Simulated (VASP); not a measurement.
# ZnPt3 (P4/mmm) in VASP: notebook

ZnPt3 is run at these levels: PBEsol; tasks: single point.

Program: VASP 6.6.1. These are calculated values, not measurements. Logs are shortened: lines on timing, memory, paths and dates and some standing lists are left out, and cuts for length are marked.

### Step 1. The cell of the first run

Symmetry: P4/mmm, No. 123, tetragonal system. Conventional cell: a = 3.806 Å, b = 3.806 Å, c = 4.015 Å, α = 90.00°, β = 90.00°, γ = 90.00°. Zn (site symmetry 4/mmm) has 12 Pt at 2.69 to 2.77 Å within 3.5 Å. Pt (site symmetry mmm) has 8 Pt at 2.69 to 2.77 Å and 4 Zn at 2.77 Å within 3.5 Å. Pt (site symmetry 4/mmm) has 4 Zn at 2.69 Å and 8 Pt at 2.77 Å within 3.5 Å.

### Step 2. Single point, PBEsol (14.54 Å³/atom)

INCAR reads:

```
SYSTEM = ZnPt3
PREC     = Accurate       ! precision mode
ENCUT    = 520            ! plane-wave cutoff, eV
EDIFF    = 1E-7           ! SCF threshold, eV
ISMEAR   = 0              ! smearing method
SIGMA    = 0.15           ! smearing width, eV
LREAL    = .False.        ! projectors in reciprocal space
LASPH    = .True.         ! aspherical terms in the spheres
NELM     = 100            ! most SCF steps
ALGO     = Fast           ! electronic algorithm
ISIF     = 2              ! what is computed and relaxed
LWAVE    = .False.        ! write WAVECAR
LCHARG   = .False.        ! write CHGCAR
GGA      = PS             ! functional
NBANDS   = 29             ! bands
```

KPOINTS reads:

```
Automatic mesh
0
Gamma
  12 12 12
  0 0 0
```

POSCAR reads:

```
ZnPt3
1.0
    3.8062033399      0.0000000000      0.0000000000
    0.0000000000      3.8062033399      0.0000000000
    0.0000000000      0.0000000000      4.0151639032
Zn Pt
1 3
Direct
    0.0000000000      0.0000000000      0.0000000000
    0.0000000000      0.5000000000      0.5000000000
    0.5000000000      0.0000000000      0.5000000000
    0.5000000000      0.5000000000      0.0000000000
```

Potentials or basis: VASP PAW PBE potentials, release 64 (Zn, Pt).

The run is started by

```bash
> cat potpaw_PBE.64/Zn/POTCAR potpaw_PBE.64/Pt/POTCAR > POTCAR
> mpirun -np 1 vasp_std > vasp.out
```

OUTCAR:

```text
SYSTEM = ZnPt3
   PREC = Accurate
   ENCUT = 520
   EDIFF = 1E-7
   ISMEAR = 0
   LREAL = .False.
   LASPH = .True.
   NELM = 100
   ISIF = 2
   GGA = PS

 ion  position               nearest neighbor table
   1  0.000  0.000  0.000-   4 2.69   4 2.69   4 2.69   4 2.69   3 2.77   2 2.77   3 2.77   2 2.77
                             3 2.77   2 2.77   3 2.77   2 2.77
   2  0.000  0.500  0.500-   3 2.69   3 2.69   3 2.69   3 2.69   4 2.77   1 2.77   1 2.77   1 2.77
                             4 2.77   4 2.77   4 2.77   1 2.77
   3  0.500  0.000  0.500-   2 2.69   2 2.69   2 2.69   2 2.69   4 2.77   1 2.77   4 2.77   4 2.77
                             1 2.77   4 2.77   1 2.77   1 2.77
   4  0.500  0.500  0.000-   1 2.69   1 2.69   1 2.69   1 2.69   3 2.77   2 2.77   3 2.77   3 2.77
                             3 2.77   2 2.77   2 2.77   2 2.77

  LATTYP: Found a simple tetragonal cell.
 ALAT       =     3.8062033399
 C/A-ratio  =     1.0549000000

  Lattice vectors:

 A1 = (   3.8062033399,   0.0000000000,   0.0000000000)
 A2 = (   0.0000000000,   3.8062033399,   0.0000000000)
 A3 = (   0.0000000000,   0.0000000000,   4.0151639032)

Analysis of symmetry for initial positions (statically):
=====================================================================
 Subroutine PRICEL returns:
 Original cell was already a primitive cell.

 Routine SETGRP: Setting up the symmetry group for a
 simple tetragonal supercell.

 Subroutine GETGRP returns: Found 16 space group operations
 (whereof 16 operations were pure point group operations)
 out of a pool of 16 trial point group operations.

The static configuration has the point symmetry D_4h.

Analysis of symmetry for dynamics (positions and initial velocities):
=====================================================================
 Subroutine PRICEL returns:
 Original cell was already a primitive cell.

 Routine SETGRP: Setting up the symmetry group for a
 simple tetragonal supercell.

 Subroutine GETGRP returns: Found 16 space group operations
 (whereof 16 operations were pure point group operations)
 out of a pool of 16 trial point group operations.

The dynamic configuration has the point symmetry D_4h.

 Subroutine INISYM returns: Found 16 space group operations
 (whereof 16 operations are pure point group operations),
 and found     1 'primitive' translations

----------------------------------------------------------------------------------------

                                     Primitive cell

  volume of cell :      58.1684

  direct lattice vectors                    reciprocal lattice vectors
     3.806203340  0.000000000  0.000000000     0.262729001  0.000000000  0.000000000
     0.000000000  3.806203340  0.000000000     0.000000000  0.262729001  0.000000000
     0.000000000  0.000000000  4.015163903     0.000000000  0.000000000  0.249055835

  length of vectors
[... 94 lines left out ...]
   POTIM  = 0.5000    time-step for ionic-motion
   TEBEG  =    0.0;   TEEND  =   0.0 temperature during run
   PSTRESS=    0.0 pullay stress
   NELECT =      42.0000    total number of electrons
   NUPDOWN=      -1.0000    fix difference up-down
   EMIN   =  10.00;   EMAX   =-10.00  energy-range for DOS
   EFERMI =   0.00;   METHOD = LEGACY
   ISMEAR =     0;   SIGMA  =   0.15  broadening in eV -4-tet -1-fermi 0-gaus
   EFERMI_NEDOS =   21; number of points for ismear=-14 and -15
   IALGO  =     68    algorithm
   IMIX   =      4    mixing-type and parameters
     AMIX     =   0.40;   BMIX     =  1.00
     AMIX_MAG =   1.60;   BMIX_MAG =  1.00
  volume/ion in A,a.u.               =      14.54        98.13
  Fermi-wavevector in a.u.,A,eV,Ry     =   1.468686  2.775413 29.348276  2.157037
  Thomas-Fermi vector in A             =   2.584154
   LORBIT       =      0    0 simple, 1 ext, 2 COOP (PROOUT), +10 PAW based schemes
   GGA     = PS    functional components
   LHFCALC =     F    Hartree Fock is set to
   AEXX    =    0.0000 exact exchange contribution
   IVDW    =     0    specifies the selected vdW correction
   LEPSILON=     F    determine dielectric tensor
   LRPA    =     F    only Hartree local field effects (RPA)
 non-spin polarized calculation
 RMM-DIIS sequential band-by-band and
 Gauss-broadening in eV      SIGMA  =   0.15
  energy-cutoff  :      520.00
  volume of cell :       58.17
 maximum number of plane-waves:      1584
   NGX = 15   NGY = 15   NGZ = 15

 number of electron      42.0000003 magnetization

 Free energy of the ion-electron system (eV)
  ---------------------------------------------------
  ext. energy  EPLUGINS =         0.00000000
  ---------------------------------------------------
  free energy    TOTEN  =       -23.73370785 eV

  energy without entropy =      -23.69433381  energy(sigma->0) =      -23.71402083

 E-fermi :   9.2776     XC(G=0): -13.3836

 val. band max:        9.2757159376   @ k =   0.5000   0.0000   0.5000
 cond. band min:       9.2787821695   @ k =   0.5000   0.4167   0.1667
 fundamental gap:      0.0030662319
 Fermi energy:         9.2775518132

 k-point     1 :       0.0000    0.0000    0.0000
  band No.  band energies     occupation
      1      -1.0663      2.00000
      2       1.7626      2.00000
      3       1.7785      2.00000
      4       2.0134      2.00000
      5       2.0179      2.00000
      6       2.0433      2.00000
[... 757 lines left out ...]
     28      19.1989      0.00000
     29      19.7443      0.00000

 [... further k-points ...]

------------------------ aborting loop because EDIFF is reached ----------------------------------------

  FORCE on cell =-STRESS in cart. coord.  units (eV):
  Direction    XX          YY          ZZ          XY          YZ          ZX
  --------------------------------------------------------------------------------------
  -------------------------------------------------------------------------------------
  Total        0.9462289      0.9462289     -1.4041078      0.0000000      0.0000000      0.0000000
  in kB       26.0627074     26.0627074    -38.6744165      0.0000000      0.0000000      0.0000000
  external PRESSURE =       4.4836661 kB  Pullay stress =       0.0000000 kB

 VOLUME and BASIS-vectors are now :
 -----------------------------------------------------------------------------
  energy-cutoff  :      520.00
  volume of cell :       58.17
      direct lattice vectors                 reciprocal lattice vectors
     3.806203340  0.000000000  0.000000000     0.262729001  0.000000000  0.000000000
     0.000000000  3.806203340  0.000000000     0.000000000  0.262729001  0.000000000
     0.000000000  0.000000000  4.015163903     0.000000000  0.000000000  0.249055835

 POSITION                                       TOTAL-FORCE (eV/Angst)
 -----------------------------------------------------------------------------------
      0.00000      0.00000      0.00000         0.000000      0.000000      0.000000
      0.00000      1.90310      2.00758         0.000000      0.000000      0.000000
      1.90310      0.00000      2.00758         0.000000      0.000000      0.000000
      1.90310      1.90310      0.00000         0.000000      0.000000      0.000000
 -----------------------------------------------------------------------------------
    total drift:                               -0.000000      0.000000      0.000000

  FREE ENERGIE OF THE ION-ELECTRON SYSTEM (eV)
  ---------------------------------------------------
  free  energy   TOTEN  =       -23.7337078476 eV

  energy  without entropy=      -23.6943338106  energy(sigma->0) =      -23.71402083
```

OSZICAR:

```text
N       E                     dE             d eps       ncg     rms          rms(c)
DAV:   1     0.321409135223E+03    0.32141E+03   -0.21029E+04 11448   0.176E+03
DAV:   2    -0.140851619729E+01   -0.32282E+03   -0.30544E+03 11749   0.392E+02
DAV:   3    -0.247403911074E+02   -0.23332E+02   -0.22536E+02 12547   0.101E+02
DAV:   4    -0.251852084431E+02   -0.44482E+00   -0.44381E+00 12899   0.139E+01
DAV:   5    -0.251915981854E+02   -0.63897E-02   -0.63894E-02 12411   0.174E+00    0.211E+01
RMM:   6    -0.238741731236E+02    0.13174E+01   -0.26427E+00 11522   0.111E+01    0.111E+01
RMM:   7    -0.237589409317E+02    0.11523E+00   -0.35892E-01 12274   0.349E+00    0.425E+00
RMM:   8    -0.237487111939E+02    0.10230E-01   -0.89711E-02 12050   0.200E+00    0.134E+00
RMM:   9    -0.237338058632E+02    0.14905E-01   -0.21732E-02 12230   0.909E-01    0.162E-01
RMM:  10    -0.237337203020E+02    0.85561E-04   -0.20914E-03 13320   0.290E-01    0.104E-01
RMM:  11    -0.237337053267E+02    0.14975E-04   -0.37594E-04 13603   0.134E-01    0.635E-02
RMM:  12    -0.237337084862E+02   -0.31596E-05   -0.10829E-04 13246   0.683E-02    0.211E-02
RMM:  13    -0.237337073332E+02    0.11531E-05   -0.30922E-05 12769   0.378E-02    0.107E-02
RMM:  14    -0.237337078864E+02   -0.55320E-06   -0.10089E-05 14236   0.204E-02    0.382E-03
RMM:  15    -0.237337078641E+02    0.22250E-07   -0.22875E-06 12930   0.784E-03    0.201E-03
RMM:  16    -0.237337078476E+02    0.16490E-07   -0.15015E-07  7479   0.244E-03
   1 F= -.23733708E+02 E0= -.23714021E+02  d E =-.393740E-01
```

Wall time 2.9 min (1 thread of Intel Xeon Platinum 8559C (Emerald Rapids), shared host); peak memory 0.38 GiB.

What came out:

```yaml
Free_energy: -23.7337 eV
Pressure: 0.4 GPa
Band_gap_on_the_k_mesh: zero (bands 21 and 22 overlap by 1.30 eV)
```

Levels at points of the mesh, in eV from the Fermi level:
| k point | band 19 | band 20 | band 21 | band 22 | band 23 | band 24 |
| --- | --- | --- | --- | --- | --- | --- |
| (0.00, 0.00, 0.00) | 0.48 | 0.61 | 0.61 | 1.12 | 1.44 | 1.44 |
| (0.50, 0.00, 0.00) | -1.97 | -1.72 | -0.75 | 0.61 | 4.89 | 6.62 |
| (0.50, 0.50, 0.00) | -1.40 | -1.17 | -1.11 | 0.26 | 2.36 | 2.36 |
| (0.00, 0.00, 0.50) | -1.76 | -1.76 | -0.34 | 1.13 | 5.57 | 6.81 |
| (0.50, 0.00, 0.50) | -1.69 | -1.43 | -1.43 | 0.00 | 1.86 | 1.87 |
| (0.50, 0.50, 0.50) | -1.17 | -1.10 | -0.35 | 0.17 | 0.40 | 0.40 |

Caveat: the stress differs along the axes, from -4 to 3 GPa; the PAW data sets were made with another functional, which shifts forces and pressure a little; spin-orbit coupling is left out, which moves the levels of the heavy elements.

### Step 3. Single point, PBEsol (14.54 Å³/atom)

INCAR reads:

```
PREC     = Accurate       # precision mode
ENCUT    = 520            # plane-wave cutoff, eV
EDIFF    = 1E-7           # SCF threshold, eV
ISMEAR   = 0              # smearing method
SIGMA    = 0.15           # smearing width, eV
LREAL    = False          # projectors in reciprocal space
LASPH    = True           # aspherical terms in the spheres
NELM     = 100            # most SCF steps
ALGO     = Fast           # electronic algorithm
ISIF     = 2              # what is computed and relaxed
LWAVE    = False          # write WAVECAR
LCHARG   = False          # write CHGCAR
GGA      = PS             # functional
NBANDS   = 29             # bands
```

KPOINTS reads:

```
Automatic mesh
0
Gamma
  12 12 12
```

POSCAR reads:

```
ZnPt3
1.0
    3.9442064382      0.0000000000      0.0000000000
    0.0000000000      3.9442064382      0.0000000000
    0.0000000000      0.0000000000      3.7391077035
Zn Pt
1 3
Direct
    0.0000000000      0.0000000000      0.0000000000
    0.0000000000      0.5000000000      0.5000000000
    0.5000000000      0.0000000000      0.5000000000
    0.5000000000      0.5000000000      0.0000000000
```

Potentials or basis: VASP PAW PBE potentials, release 64 (Zn, Pt).

The run is started by

```bash
> cat potpaw_PBE.64/Zn/POTCAR potpaw_PBE.64/Pt/POTCAR > POTCAR
> mpirun -np 1 vasp_std > vasp.out
```

OUTCAR:

```text
PREC = Accurate
   ENCUT = 520
   EDIFF = 1E-7
   ISMEAR = 0
   LREAL = False
   LASPH = True
   NELM = 100
   ISIF = 2
   GGA = PS

 ion  position               nearest neighbor table
   1  0.000  0.000  0.000-   2 2.72   3 2.72   2 2.72   3 2.72   2 2.72   2 2.72   3 2.72   3 2.72
                             4 2.79   4 2.79   4 2.79   4 2.79
   2  0.000  0.500  0.500-   1 2.72   4 2.72   1 2.72   4 2.72   1 2.72   1 2.72   4 2.72   4 2.72
                             3 2.79   3 2.79   3 2.79   3 2.79
   3  0.500  0.000  0.500-   1 2.72   4 2.72   1 2.72   4 2.72   4 2.72   4 2.72   1 2.72   1 2.72
                             2 2.79   2 2.79   2 2.79   2 2.79
   4  0.500  0.500  0.000-   2 2.72   3 2.72   2 2.72   3 2.72   3 2.72   3 2.72   2 2.72   2 2.72
                             1 2.79   1 2.79   1 2.79   1 2.79

  LATTYP: Found a simple tetragonal cell.
 ALAT       =     3.9442064382
 C/A-ratio  =     0.9480000000

  Lattice vectors:

 A1 = (   3.9442064382,   0.0000000000,   0.0000000000)
 A2 = (   0.0000000000,   3.9442064382,   0.0000000000)
 A3 = (   0.0000000000,   0.0000000000,   3.7391077035)

Analysis of symmetry for initial positions (statically):
=====================================================================
[... 182 lines left out ...]
 fundamental gap:      0.0061656993
 Fermi energy:         9.2771841065

 k-point     1 :       0.0000    0.0000    0.0000
  band No.  band energies     occupation
      1      -1.0665      2.00000
      2       1.7680      2.00000
      3       1.7747      2.00000
      4       2.0191      2.00000
      5       2.0317      2.00000
      6       2.0342      2.00000
[... 757 lines left out ...]
     28      20.0750      0.00000
     29      20.6953      0.00000

 [... further k-points ...]

------------------------ aborting loop because EDIFF is reached ----------------------------------------

  FORCE on cell =-STRESS in cart. coord.  units (eV):
  Direction    XX          YY          ZZ          XY          YZ          ZX
  --------------------------------------------------------------------------------------
  -------------------------------------------------------------------------------------
  Total       -0.4342143     -0.4342143      1.2580493      0.0000000      0.0000000      0.0000000
  in kB      -11.9598983    -11.9598983     34.6514167      0.0000000      0.0000000      0.0000000
  external PRESSURE =       3.5772067 kB  Pullay stress =       0.0000000 kB

 VOLUME and BASIS-vectors are now :
 -----------------------------------------------------------------------------
  energy-cutoff  :      520.00
  volume of cell :       58.17
      direct lattice vectors                 reciprocal lattice vectors
     3.944206438  0.000000000  0.000000000     0.253536425  0.000000000  0.000000000
     0.000000000  3.944206438  0.000000000     0.000000000  0.253536425  0.000000000
     0.000000000  0.000000000  3.739107704     0.000000000  0.000000000  0.267443486

 POSITION                                       TOTAL-FORCE (eV/Angst)
 -----------------------------------------------------------------------------------
      0.00000      0.00000      0.00000         0.000000      0.000000      0.000000
      0.00000      1.97210      1.86955         0.000000      0.000000      0.000000
      1.97210      0.00000      1.86955         0.000000      0.000000      0.000000
      1.97210      1.97210      0.00000         0.000000      0.000000      0.000000
 -----------------------------------------------------------------------------------
    total drift:                                0.000000      0.000000     -0.000000

  FREE ENERGIE OF THE ION-ELECTRON SYSTEM (eV)
  ---------------------------------------------------
  free  energy   TOTEN  =       -23.7420740605 eV

  energy  without entropy=      -23.7041406024  energy(sigma->0) =      -23.72310733
```

OSZICAR:

```text
N       E                     dE             d eps       ncg     rms          rms(c)
DAV:   1     0.319011689330E+03    0.31901E+03   -0.21003E+04 11453   0.176E+03
DAV:   2    -0.219264855884E+01   -0.32120E+03   -0.30398E+03 11808   0.391E+02
DAV:   3    -0.247846677987E+02   -0.22592E+02   -0.21879E+02 12530   0.100E+02
DAV:   4    -0.251942806854E+02   -0.40961E+00   -0.40870E+00 12866   0.135E+01
DAV:   5    -0.252003605522E+02   -0.60799E-02   -0.60796E-02 12419   0.170E+00    0.211E+01
RMM:   6    -0.238825827785E+02    0.13178E+01   -0.26521E+00 11497   0.111E+01    0.110E+01
RMM:   7    -0.237670589079E+02    0.11552E+00   -0.35290E-01 12265   0.346E+00    0.428E+00
RMM:   8    -0.237560511917E+02    0.11008E-01   -0.87082E-02 12081   0.198E+00    0.131E+00
RMM:   9    -0.237421942987E+02    0.13857E-01   -0.21691E-02 12203   0.913E-01    0.171E-01
RMM:  10    -0.237420765053E+02    0.11779E-03   -0.19503E-03 13483   0.292E-01    0.101E-01
RMM:  11    -0.237420695785E+02    0.69268E-05   -0.41506E-04 13267   0.145E-01    0.454E-02
RMM:  12    -0.237420726640E+02   -0.30855E-05   -0.10691E-04 13764   0.735E-02    0.239E-02
RMM:  13    -0.237420737822E+02   -0.11183E-05   -0.34300E-05 14087   0.373E-02    0.784E-03
RMM:  14    -0.237420740222E+02   -0.23992E-06   -0.74690E-06 13969   0.198E-02    0.224E-03
RMM:  15    -0.237420740554E+02   -0.33272E-07   -0.28037E-06 13151   0.871E-03    0.123E-03
RMM:  16    -0.237420740605E+02   -0.50636E-08   -0.10601E-07  7275   0.190E-03
   1 F= -.23742074E+02 E0= -.23723107E+02  d E =-.379335E-01
```

It took 3.1 min on 1 thread of Intel Xeon Platinum 8559C (Emerald Rapids), shared host; peak memory 0.38 GiB.

What came out:

| Property | Result |
| --- | --- |
| Free energy | -23.7421 eV |
| Pressure | 0.4 GPa |
| Band gap on the k mesh | zero (bands 21 and 22 overlap by 1.30 eV) |

Caveat: the PAW data sets were made with another functional, which shifts forces and pressure a little; spin-orbit coupling is left out, which moves the levels of the heavy elements.
